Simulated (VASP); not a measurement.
# Si (I4_1/amd) in VASP: further runs, part 2 of 2

VASP 6.6.1. Earlier steps stand in the parts before.

**3. Single point, PBE**

This run uses another cell than the first one, of 15.34 Å³/atom, 1.042 times its volume.

INCAR

```
PREC = Accurate ; ENCUT = 520
EDIFF = 1E-6 ; ISMEAR = 0
SIGMA = 0.05 ; LREAL = False
LASPH = True ; NELM = 80
ALGO = Normal ; ISIF = 2
LWAVE = False ; LCHARG = True
GGA = PE ; LELF = True
LVHAR = True ; NBANDS = 11
```

KPOINTS

```
regular mesh
0
Gamma
  20 20 20
```

POSCAR

```
Si
1.0
   -2.4038412221      2.4038412221      1.3276172137
    2.4038412221     -2.4038412221      1.3276172137
    2.4038412221      2.4038412221     -1.3276172137
Si
2
Direct
    0.2500000000      0.7500000000      0.5000000000
    0.5000000000      0.5000000000      0.0000000000
```

Potentials or basis: VASP PAW PBE potentials, release 64 (Si).

On the command line:

```
$ cat potpaw_PBE.64/Si/POTCAR > POTCAR
$ mpirun -np 1 vasp_std > vasp.out
```

OUTCAR:

```text
PREC = Accurate
   ENCUT = 520
   EDIFF = 1E-6
   ISMEAR = 0
   LREAL = False
   LASPH = True
   NELM = 80
   ISIF = 2
   GGA = PE

 ion  position               nearest neighbor table
   1  0.250  0.750  0.500-   2 2.49   2 2.49   2 2.49   2 2.49   2 3.12   2 3.12   2 3.12   2 3.12

   2  0.500  0.500  0.000-   1 2.49   1 2.49   1 2.49   1 2.49   1 3.12   1 3.12   1 3.12   1 3.12

  LATTYP: Found a body centered tetragonal cell.
 ALAT       =     4.8076824442
 C/A-ratio  =     0.5522898940

  Lattice vectors:

 A1 = (  -2.4038412221,   2.4038412221,   1.3276172137)
 A2 = (   2.4038412221,  -2.4038412221,   1.3276172137)
 A3 = (   2.4038412221,   2.4038412221,  -1.3276172137)

Analysis of symmetry for initial positions (statically):
=====================================================================
 Subroutine PRICEL returns:
 Original cell was already a primitive cell.

 Routine SETGRP: Setting up the symmetry group for a
 body centered tetragonal supercell.

 Subroutine GETGRP returns: Found 16 space group operations
 (whereof  8 operations were pure point group operations)
 out of a pool of 16 trial point group operations.

The static configuration has the point symmetry D_2d.
 The point group associated with its full space group is D_4h.

Analysis of symmetry for dynamics (positions and initial velocities):
=====================================================================
 Subroutine PRICEL returns:
 Original cell was already a primitive cell.

 Routine SETGRP: Setting up the symmetry group for a
 body centered tetragonal supercell.

 Subroutine GETGRP returns: Found 16 space group operations
 (whereof  8 operations were pure point group operations)
 out of a pool of 16 trial point group operations.

The dynamic configuration has the point symmetry D_2d.
 The point group associated with its full space group is D_4h.

 Subroutine INISYM returns: Found 16 space group operations
 (whereof  8 operations are pure point group operations),
 and found     1 'primitive' translations

----------------------------------------------------------------------------------------

                                     Primitive cell

  volume of cell :      30.6863

  direct lattice vectors                    reciprocal lattice vectors
    -2.403841222  2.403841222  1.327617214     0.000000000  0.208000427  0.376614580
     2.403841222 -2.403841222  1.327617214     0.208000427  0.000000000  0.376614580
     2.403841222  2.403841222 -1.327617214     0.208000427  0.208000427  0.000000000

  length of vectors
     3.649585279  3.649585279  3.649585279     0.430235656  0.430235656  0.294157024

  position of ions in fractional coordinates (direct lattice)
     0.250000000  0.750000000  0.500000000
     0.500000000  0.500000000  0.000000000

  ion indices of the primitive-cell ions
   primitive index   ion index
                 1           1
                 2           2

----------------------------------------------------------------------------------------

 KPOINTS: regular mesh

Automatic generation of k-mesh.
 Grid dimensions read from file:
 generate k-points for:   20   20   20

 Generating k-lattice:

  Cartesian coordinates                     Fractional coordinates (reciprocal lattice)
     0.000000000  0.010400021  0.018830729     0.050000000  0.000000000 -0.000000000
     0.010400021  0.000000000  0.018830729     0.000000000  0.050000000 -0.000000000
     0.010400021  0.010400021  0.000000000     0.000000000  0.000000000  0.050000000

  Length of vectors
     0.021511783  0.021511783  0.014707851

  Shift w.r.t. Gamma in fractional coordinates (k-lattice)
     0.000000000  0.000000000  0.000000000

 Subroutine IBZKPT returns following result:
 ===========================================

 Found    641 irreducible k-points:

 Following reciprocal coordinates:
            Coordinates               Weight
  0.000000  0.000000  0.000000      1.000000
  0.050000 -0.000000  0.000000      8.000000
  0.100000 -0.000000  0.000000      8.000000
  0.150000 -0.000000  0.000000      8.000000
  0.200000 -0.000000  0.000000      8.000000
  0.250000  0.000000  0.000000      8.000000
[... 16 lines left out ...]
 -0.400000  0.050000 -0.000000     16.000000
 -0.350000  0.050000 -0.000000     16.000000
 [... further k-points ...]
   k-points           NKPTS =    641   k-points in BZ     NKDIM =    641   number of bands    NBANDS=     11
   number of dos      NEDOS =    301   number of ions     NIONS =      2
   total plane-waves  NPLWV =  21952
   dimension x,y,z NGX =    28 NGY =   28 NGZ =   28
   dimension x,y,z NGXF=    56 NGYF=   56 NGZF=   56
   ions per type =               2
   NGX,Y,Z   is equivalent  to a cutoff of  12.75, 12.75, 12.75 a.u.
   NGXF,Y,Z  is equivalent  to a cutoff of  25.51, 25.51, 25.51 a.u.
 SYSTEM =  unknown system
   PREC   = accura    normal or accurate (medium, high low for compatibility)
   ISTART =      0    job   : 0-new  1-cont  2-samecut
   ICHARG =      2    charge: 1-file 2-atom 10-const
   ISPIN  =      1    spin polarized calculation?
   LNONCOLLINEAR =      F non collinear calculations
   LSORBIT =      F    spin-orbit coupling
   LASPH  =      T    aspherical Exc in radial PAW
   ENCUT  =  520.0 eV  38.22 Ry    6.18 a.u.   6.79  6.79  6.79*2*pi/ulx,y,z
   NELM   =     80;   NELMIN=  2; NELMDL= -5     # of ELM steps
   EDIFF  = 0.1E-05   stopping-criterion for ELM
   LREAL  =      F    real-space projection
   EDIFFG = 0.1E-04   stopping-criterion for IOM
   NSW    =      0    number of steps for IOM
   IBRION =     -1    ionic relax: 0-MD 1-quasi-New 2-CG
   NFREE  =      0    steps in history (QN), initial steepest desc. (CG)
   ISIF   =      2    stress and relaxation
   ISYM   =      2    0-nonsym 1-usesym 2-fastsym
   POTIM  = 0.5000    time-step for ionic-motion
   TEBEG  =    0.0;   TEEND  =   0.0 temperature during run
   PSTRESS=    0.0 pullay stress
   NELECT =       8.0000    total number of electrons
   NUPDOWN=      -1.0000    fix difference up-down
   EMIN   =  10.00;   EMAX   =-10.00  energy-range for DOS
   EFERMI =   0.00;   METHOD = LEGACY
   ISMEAR =     0;   SIGMA  =   0.05  broadening in eV -4-tet -1-fermi 0-gaus
   EFERMI_NEDOS =   21; number of points for ismear=-14 and -15
   IALGO  =     38    algorithm
   IMIX   =      4    mixing-type and parameters
     AMIX     =   0.40;   BMIX     =  1.00
     AMIX_MAG =   1.60;   BMIX_MAG =  1.00
  volume/ion in A,a.u.               =      15.34       103.54
  Fermi-wavevector in a.u.,A,eV,Ry     =   1.045819  1.976312 14.881211  1.093738
  Thomas-Fermi vector in A             =   2.180631
   LORBIT       =      0    0 simple, 1 ext, 2 COOP (PROOUT), +10 PAW based schemes
   GGA     = PE    functional components
   LHFCALC =     F    Hartree Fock is set to
   AEXX    =    0.0000 exact exchange contribution
   IVDW    =     0    specifies the selected vdW correction
   LEPSILON=     F    determine dielectric tensor
   LRPA    =     F    only Hartree local field effects (RPA)
 non-spin polarized calculation
 Gauss-broadening in eV      SIGMA  =   0.05
  energy-cutoff  :      520.00
  volume of cell :       30.69
 maximum number of plane-waves:       840
   NGX = 13   NGY = 13   NGZ = 13

 number of electron       7.9999999 magnetization

 Free energy of the ion-electron system (eV)
  ---------------------------------------------------
  ext. energy  EPLUGINS =         0.00000000
  ---------------------------------------------------
  free energy    TOTEN  =       -10.26763004 eV

  energy without entropy =      -10.26687066  energy(sigma->0) =      -10.26725035

 E-fermi :   9.0701     XC(G=0): -10.8797

 val. band max:        9.0490086974   @ k =  -0.1500  -0.4500   0.0500
 cond. band min:       9.0719869698   @ k =  -0.1500   0.1500   0.0500
 fundamental gap:      0.0229782724
 Fermi energy:         9.0701098681

 k-point     1 :       0.0000    0.0000    0.0000
  band No.  band energies     occupation
      1      -4.6130      2.00000
      2       6.5934      2.00000
      3       6.5934      2.00000
      4       7.0131      2.00000
      5      10.6789      0.00000
      6      16.5911      0.00000
      7      17.8922      0.00000
      8      17.8922      0.00000
      9      18.2626      0.00000
     10      19.2147      0.00000
     11      19.6418      0.00000
[... 309 lines left out ...]
 k-point    24 :      -0.3500    0.0500   -0.0000
  band No.  band energies     occupation
      1      -2.0200      2.00000
      2       4.8470      2.00000
      3       6.4678      2.00000
      4       7.7167      2.00000
      5      10.6641      0.00000
      6      12.9096      0.00000
      7      13.2734      0.00000
      8      13.9629      0.00000
      9      16.2525      0.00000
     10      16.7358      0.00000
     11      20.7410      0.00000

 [... further k-points ...]
[... 5 lines left out ...]
  --------------------------------------------------------------------------------------
  -------------------------------------------------------------------------------------
  Total       -0.0116435     -0.0116435     -0.0080820      0.0000000      0.0000000      0.0000000
  in kB       -0.6079231     -0.6079231     -0.4219719      0.0000000      0.0000000      0.0000000
  external PRESSURE =      -0.5459394 kB  Pullay stress =       0.0000000 kB

 VOLUME and BASIS-vectors are now :
 -----------------------------------------------------------------------------
  energy-cutoff  :      520.00
  volume of cell :       30.69
      direct lattice vectors                 reciprocal lattice vectors
    -2.403841222  2.403841222  1.327617214     0.000000000  0.208000427  0.376614580
     2.403841222 -2.403841222  1.327617214     0.208000427  0.000000000  0.376614580
     2.403841222  2.403841222 -1.327617214     0.208000427  0.208000427  0.000000000

 POSITION                                       TOTAL-FORCE (eV/Angst)
 -----------------------------------------------------------------------------------
      2.40384      0.00000      0.66381        -0.000000      0.000000      0.000000
      0.00000      0.00000      1.32762         0.000000     -0.000000     -0.000000
 -----------------------------------------------------------------------------------
    total drift:                                0.000000      0.000000      0.000000

  FREE ENERGIE OF THE ION-ELECTRON SYSTEM (eV)
  ---------------------------------------------------
  free  energy   TOTEN  =       -10.2676300362 eV

  energy  without entropy=      -10.2668706552  energy(sigma->0) =      -10.26725035
```

OSZICAR:

```text
N       E                     dE             d eps       ncg     rms          rms(c)
DAV:   1     0.478074471095E+01    0.47807E+01   -0.33437E+03 14134   0.605E+02
DAV:   2    -0.987568299338E+01   -0.14656E+02   -0.14115E+02 18240   0.810E+01
DAV:   3    -0.102786274072E+02   -0.40294E+00   -0.39906E+00 18367   0.111E+01
DAV:   4    -0.102803084237E+02   -0.16810E-02   -0.16808E-02 16920   0.898E-01
DAV:   5    -0.102803162404E+02   -0.78167E-05   -0.78177E-05 17790   0.559E-02    0.403E+00
DAV:   6    -0.102728306862E+02    0.74856E-02   -0.32941E-03 16320   0.301E-01    0.233E+00
DAV:   7    -0.102676288458E+02    0.52018E-02   -0.78275E-03 15720   0.487E-01    0.219E-01
DAV:   8    -0.102676380680E+02   -0.92222E-05   -0.42973E-04 17049   0.124E-01    0.588E-02
DAV:   9    -0.102676306364E+02    0.74317E-05   -0.17064E-05 17114   0.236E-02    0.159E-02
DAV:  10    -0.102676300362E+02    0.60019E-06   -0.17241E-06 13347   0.778E-03
   1 F= -.10267630E+02 E0= -.10267250E+02  d E =-.759381E-03
```

stdout:

```text
POSCAR found type information on POSCAR Si
 POSCAR found :  1 types and       2 ions
 scaLAPACK will be used
 LDA part: xc-table for (Slater+PW92), standard interpolation
 POSCAR, INCAR and KPOINTS ok, starting setup
 FFT: planning ... GRIDC
 FFT: planning ... GRID_SOFT
 FFT: planning ... GRID
 WAVECAR not read
 entering main loop
```

Wall time 93 s (1 thread of AMD EPYC 9R45 (Zen 5), shared host); peak memory 0.25 GiB.

Results:

- Free energy: -10.2676 eV
- Pressure: -0.1 GPa
- Band gap on the k mesh: none (metal or under the smearing width)

Levels at points of the mesh, in eV from the Fermi level:
```
           k point  band 1  band 2  band 3  band 4  band 5  band 6  band 7  band 8
(0.00, 0.00, 0.00)  -13.68   -2.48   -2.48   -2.06    1.61    7.52    8.82    8.82
(0.50, 0.00, 0.00)   -7.57   -6.71   -2.12   -1.71   -1.55    1.15    4.45    5.43
(0.50, 0.50, 0.00)  -10.61  -10.61    0.32    0.32    2.54    2.54    8.27    8.27
(0.50, 0.50, 0.50)   -8.27   -8.27   -6.72   -6.72    5.77    5.77   12.81   12.81
```
